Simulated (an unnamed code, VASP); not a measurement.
## TlPd in two plane-wave programs

Wanted: the spread between two codes on one cell, functional and k mesh. The cell is invented: As first built, before any earlier steps moved the atoms: it takes the LiTlPd2 structure with some of its atoms replaced by other elements, volume scaled by an estimate. It may not be a known or stable phase. The cell comes out of the VASP series on this material, whose earlier steps may have relaxed, scaled or displaced it; both programs get it as it stands.

Method: plane waves, with VASP 6.6.1 beside it; zone-centre phonons at LDA, in the unnamed code.

## 1. Starting point

The structure is tetragonal, space group P4/mmm (No. 123). The conventional cell has a = 3.164 Å, b = 3.164 Å, c = 3.582 Å, α = 90.00°, β = 90.00°, γ = 90.00°. Tl has 8 Pd at 2.87 Å and 4 Tl at 3.16 Å nearest. Nearest to Pd lie 8 Tl at 2.87 Å and 4 Pd at 3.16 Å. As first built, before any earlier steps moved the atoms: sites of the LiTlPd2 structure (space group 139) filled with other elements, volume scaled by an estimate. Farther neighbours are not listed.

## 2. The unnamed code: zone-centre phonons, LDA

The unnamed code runs on its default PAW (the set named soft_2) files.

Second derivatives magnify differences that forces hide, and they need a tight electronic threshold.

File input.yaml:

```yaml
crystal:
  lattice:
    - [3.1642738103, 0.0, 0.0]
    - [0.0, 3.1642738103, 0.0]
    - [0.0, 0.0, 3.581671342]
  atoms:
    - { symbol: Tl, position: [0.5, 0.5, 0.0] }
    - { symbol: Pd, position: [0.0, 0.0, 0.5] }
hamiltonian:
  xc: lda
  pseudopotentials: { kind: paw }
kpoints:
  mp_grid: { grid: [6, 6, 6] }
scf:
  occupations: { method: methfessel_paxton, width: 0.2 }
phonons:
  method: dfpt
  qpoints: [[0, 0, 0]]
```

Launch:

```sh
$ dft run input.yaml --threads 4 --pin off --max-ram 9216MiB --backend cpu --events-out ev --progress --plain --runs-dir out
```

Numbers of over 12 decimals in the logs are rounded to 6 here.

The log of the run:

```text
zone centre: on kpoints.mp_grid the ground state, and the responses unless they are solved on pairs of k-points, stand on 64 of the mesh's 216 k-points, reduced under 8 symmetry operations, with k and −k counted as one. Each operation leaves every solved displacement unchanged or reverses it
Engine: dft, aarch64-unknown-linux-gnu
Pseudopotentials: kind: paw
Pseudopotential: Tl, paw, valence charge 13, recommended cutoff 420 eV (normal), Tl.paw
Pseudopotential: Pd, paw, valence charge 18, recommended cutoff 420 eV (normal), Pd.paw
Functional definition: SPW92
  exchange = slater_x
  correlation = pw_c
Crystal: 2 atoms, lattice volume = 35.862 Å³
Basis set: ecut = 420 eV, 683 PW (Γ), exchange–correlation on 48×48×48 points (8 copies of the dense FFT grid, shifted against one another)
Bands: 20, of which v1, the nominal top of the filled ones, is band 16 counted from 1 (15 counted from 0)
Symmetry: 16 space group operations
k-points: 64 of 216 (irreducible under 8 space group operations)
Non-local potential: Tl, projectors of the file, l = 0: 2, l = 1: 2, l = 2: 2, l = 3: 1
Non-local potential: Pd, projectors of the file, l = 0: 2, l = 1: 2, l = 2: 2, l = 3: 1
PAW form: soft (Blöchl's): semilocal exchange-correlation on the pseudo side does not see the compensation charge
PAW frozen core: Tl, regenerated for the run's functional, and the local potential with it (the file was generated under x = pbe(κ = 0.804, μ = 0.219515), c = pbe(β = 0.066725))
PAW frozen core: Pd, regenerated for the run's functional, and the local potential with it (the file was generated under x = pbe(κ = 0.804, μ = 0.219515), c = pbe(β = 0.066725))
PAW one-centre angular grid: Tl, 590 points (default); XC on 64 Gauss nodes
PAW one-centre angular grid: Pd, 590 points (default); XC on 64 Gauss nodes
Initial density: superposition of atomic densities (neutral atoms: chi_scale 0, normalization atom), corrected by the library's trained network
Initial wavefunctions: pseudopotential atomic-orbital guess
Functional: x = slater, c = lda
SCF iter   1: F=—  HF=-17991.481808 eV  |F-HF|=—  |Δ(HF+E_count)|=         —  Δρ=1.02e-2  dr2=3.67e-2  ethr=1.77e-3  ⟨swp⟩=5.0  Hψ=5453  notcnv=0
preconditioner: auto → Kerker (q_TF=auto, 2.663 Å⁻¹)  [metal: Δε(μ)=0.047 eV  Ē_g=13.311 eV  σ=0.200 eV  W_gap=0.20  n_scr=14 (ndim 8)  ℏωp=29.7 eV  f_vac=0.000  D(μ)=0.65/eV (n_scr^D=2)]
SCF iter   2: F=—  HF=-17991.474817 eV  |F-HF|=—  |Δ(HF+E_count)|=   6.99e-3  S|Δr|=    0.00e0  Δρ=3.14e-3  dr2=1.40e-3  ethr=1.18e-4  ⟨swp⟩=2.4  Hψ=2233  notcnv=0
SCF iter   3: F=—  HF=-17991.474431 eV  |F-HF|=—  |Δ(HF+E_count)|=   3.86e-4  S|Δr|=    0.00e0  Δρ=1.43e-3  dr2=3.25e-4  ethr=4.53e-6  ⟨swp⟩=2.5  Hψ=2015  notcnv=0
SCF iter   4: F=—  HF=-17991.474338 eV  |F-HF|=—  |Δ(HF+E_count)|=   9.24e-5  S|Δr|=    0.00e0  Δρ=1.97e-4  dr2=1.28e-5  ethr=1.05e-6  ⟨swp⟩=2.6  Hψ=2142  notcnv=0
SCF iter   5: F=—  HF=-17991.474334 eV  |F-HF|=—  |Δ(HF+E_count)|=   4.06e-6  S|Δr|=    0.00e0  Δρ=4.02e-5  dr2=8.30e-7  ethr=4.12e-8  ⟨swp⟩=2.3  Hψ=1685  notcnv=0
SCF iter   6: F=—  HF=-17991.474339 eV  |F-HF|=—  |Δ(HF+E_count)|=   4.48e-6  S|Δr|=    0.00e0  Δρ=9.61e-6  dr2=3.23e-8  ethr=2.68e-9  ⟨swp⟩=2.1  Hψ=1800  notcnv=0
SCF iter   7: F=—  HF=-17991.474339 eV  |F-HF|=—  |Δ(HF+E_count)|=   1.85e-9  S|Δr|=    0.00e0  Δρ=2.24e-6  dr2=2.24e-9  ethr=1.04e-10  ⟨swp⟩=2.5  Hψ=1947  notcnv=0
SCF iter   8: F=—  HF=-17991.474339 eV  |F-HF|=—  |Δ(HF+E_count)|=  5.82e-10  S|Δr|=    0.00e0  Δρ=6.79e-7  dr2=2.41e-10  ethr=7.22e-12  ⟨swp⟩=2.2  Hψ=1825  notcnv=0
SCF iter   9: F=—  HF=-17991.474339 eV  |F-HF|=—  |Δ(HF+E_count)|=  6.91e-11  S|Δr|=    0.00e0  Δρ=1.65e-7  dr2=1.44e-11  ethr=1.00e-12  ⟨swp⟩=2.6  Hψ=1904  notcnv=0
SCF iter  10: F=-17991.474339 eV  HF=-17991.474339 eV  |F-HF|=7.28e-12  |Δ(HF+E_count)|=    0.00e0  S|Δr|=    0.00e0  Δρ=3.16e-8  dr2=4.71e-13  ethr=1.00e-12  ⟨swp⟩=5.6  Hψ=5042  notcnv=0
SCF 1 converged in 10 iterations: F = -17991.474339 eV  dr2 = 4.71e-13
  greatest PAW one-centre occupation: 0.998 electrons in one spin orbital (limit 2), on the Pd atom at site 1 (counted from 0), in its partial waves of l = 0
DFPT response loops at Γ: preconditioner auto → Kerker (q_TF=auto, 2.663 Å⁻¹) (partly filled bands, converged f_vac=0.000); β = 1.00, the filter's whole step (`scf.mixing.beta` (0.50) is not read by the response loops under this deck's `scf.mixing.preconditioner`; to damp them name `kerker` or `kerker_dos`, under which they read `scf.mixing.beta`, and type it under 1.00, their step now; both keys bind the ground state too); Broyden in place of MSR1
SCF converged after 10 iterations
Stability not checked: this state was not tested for a lower state beside it, because cold or Methfessel-Paxton smearing, or corrected tetrahedra, fill the levels in a way that the test cannot read (fill_not_monotonic; see scf.lower_state_search)
Free energy (F): -17991.474339 eV
Harris-Foulkes:  -17991.474339 eV  (|F-HF|=7.28e-12)
Internal energy: -17991.473794 eV  (E = F + TS)
E sigma→0 (E₀):  -17991.474202 eV
Entropy (-TS):   -0.000545 eV (-0.273 meV/atom)
Fermi energy:    17.053594 eV
--- Per-component energies (eV) ---
  E_band       = -104.095432
  E_kinetic    = 854.037862
  E_local      = -2719.761400  (includes V_loc(G=0)·N_el)
  E_nonlocal   = 545.781828
  E_hartree    = 1092.685472
  E_xc         = -396.579076
  E_vxc        = -354.733830  (∫ρ·V_xc dr)
  E_paw        = -13496.107252  (= ΣΔE_a)
  E_vpaw       = -614.791082  (= ΣTr[D̂ρ^β])
  E_aug_tail   = 0.000226  (compensation charges beyond the density's cutoff)
  E_ewald      = -3872.070626
  E_core_change = 0.539173  (= ΣΔE_core)
  E_smearing   = -0.000545  (= −TS)
  E_closure    = 0.000000  (closes the sum)
  Σ components = -17991.474339   (vs F -17991.474339, Δ=0.00e0)
--- Band table (eV; the first three rows and the last of 64) ---
  k-point 0: bands = [... 12 lower, 14.9024, 14.9024, 15.1082, 19.1540, 22.4057, 22.4057, 23.9763, 28.9697]
  k-point 1: bands = [... 12 lower, 14.6722, 14.6722, 15.0764, 17.2042, 23.1723, 23.1723, 26.3917, 29.1053]
  k-point 2: bands = [... 12 lower, 14.2762, 14.2762, 15.0130, 15.4372, 25.1086, 25.1086, 27.9733, 29.4989]
  k-point 63: bands = [... 12 lower, 14.8498, 15.1883, 15.6789, 20.9609, 20.9609, 21.6832, 21.6832, 22.0084]
--- Phonons (Γ-DFPT): 4 representative perturbations + reference, on 64 of 216 k-points (Σ response iterations 14) ---
  k mesh reduced under 8 symmetry operations, with k and −k counted as one. Each operation leaves every solved displacement unchanged or reverses it
  ASR residual: 2.879e-5 → 0.000e0 eV/Å²; symmetrization residual: 2.508e-5 eV/Å²
  ASR residual per site (eV/Å²): 1.97e-5 2.88e-5
  Γ frequencies (cm⁻¹): 0.00 0.00 0.00 109.28 109.28 132.23
  non-analytic LO–TO correction: not included (Born effective charges unavailable; polar crystals: no LO–TO splitting at Γ)
--- Phonons (arbitrary-q DFPT): 1 explicit q-point ---
  q = [0, 0, 0] (of the zone-centre solve; hermiticity 1.11e-5, symmetrization 2.09e-13): -0.00 0.00 0.00 109.28 109.28 132.23
  sum rule: each row above includes the acoustic sum rule's correction from the zone centre's row sums; it moved no ω² by more than (0.27 cm⁻¹)²
```

It took 4.6 s on 4 threads of Arm Neoverse V2, shared host; peak memory 0.43 GiB.

(Part 1 of 2 ends here.)

[Lines on the potential files, build, host, timing and source positions are cut from VASP's logs without a mark.]

[Logs are printed without paths, hosts, clocks, repeated set-up lines and the standing remarks that a program may print on its own settings, such as how far it seeks lower states.]

[Hosts, paths, dates, database ids (printed as entryN), source tags and the programs' standing remarks are cut or masked in the printed files.]
